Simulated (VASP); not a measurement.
Crystal: MnRh.

```xyz
2
Lattice="3.0440 0.0000 0.0000 0.0000 3.0440 0.0000 0.0000 0.0000 3.0440" Properties=species:S:1:pos:R:3 pbc="T T T"
Rh    1.5220    1.5220    1.5220
Mn    0.0000    0.0000    0.0000
```


Base run:

| Quantity | Value |
| --- | --- |
| Program | VASP 6.6.1 |
| Functional | PBE |
| Potentials or basis | VASP PAW PBE potentials, release 64 (Rh_pv, Mn_pv) |
| Cutoff | 520 eV |
| k mesh | 10 × 10 × 10 |
| Occupations | gaussian, width 0.05 eV |
| Spin | collinear spin, typed start |
| Starting moments | [0.2, 0.9] μB |

Its results: band gap on the k mesh none (metal or under the smearing width); pressure -19.4 GPa; net moment 0.00 μB per cell.

Task: The run is repeated on the same cell with these changes: moments at the start from [0.2, 0.9] to [1.0, 4.5]. What comes out?

Result: Band gap on the k mesh none (metal or under the smearing width); pressure -2.1 GPa; net moment 4.11 μB per cell; site moments Rh +0.53; Mn +3.49 μB.

Of two timed runs behind this (PBE single point; inputs of 2 atoms), the shorter took 60 s of wall time and the longer 1.8 min, on one MPI rank of AMD EPYC 7R13 (Zen 3). Launch command: `mpirun -np 1 vasp_std > vasp.out`. The hosts were shared with other jobs.
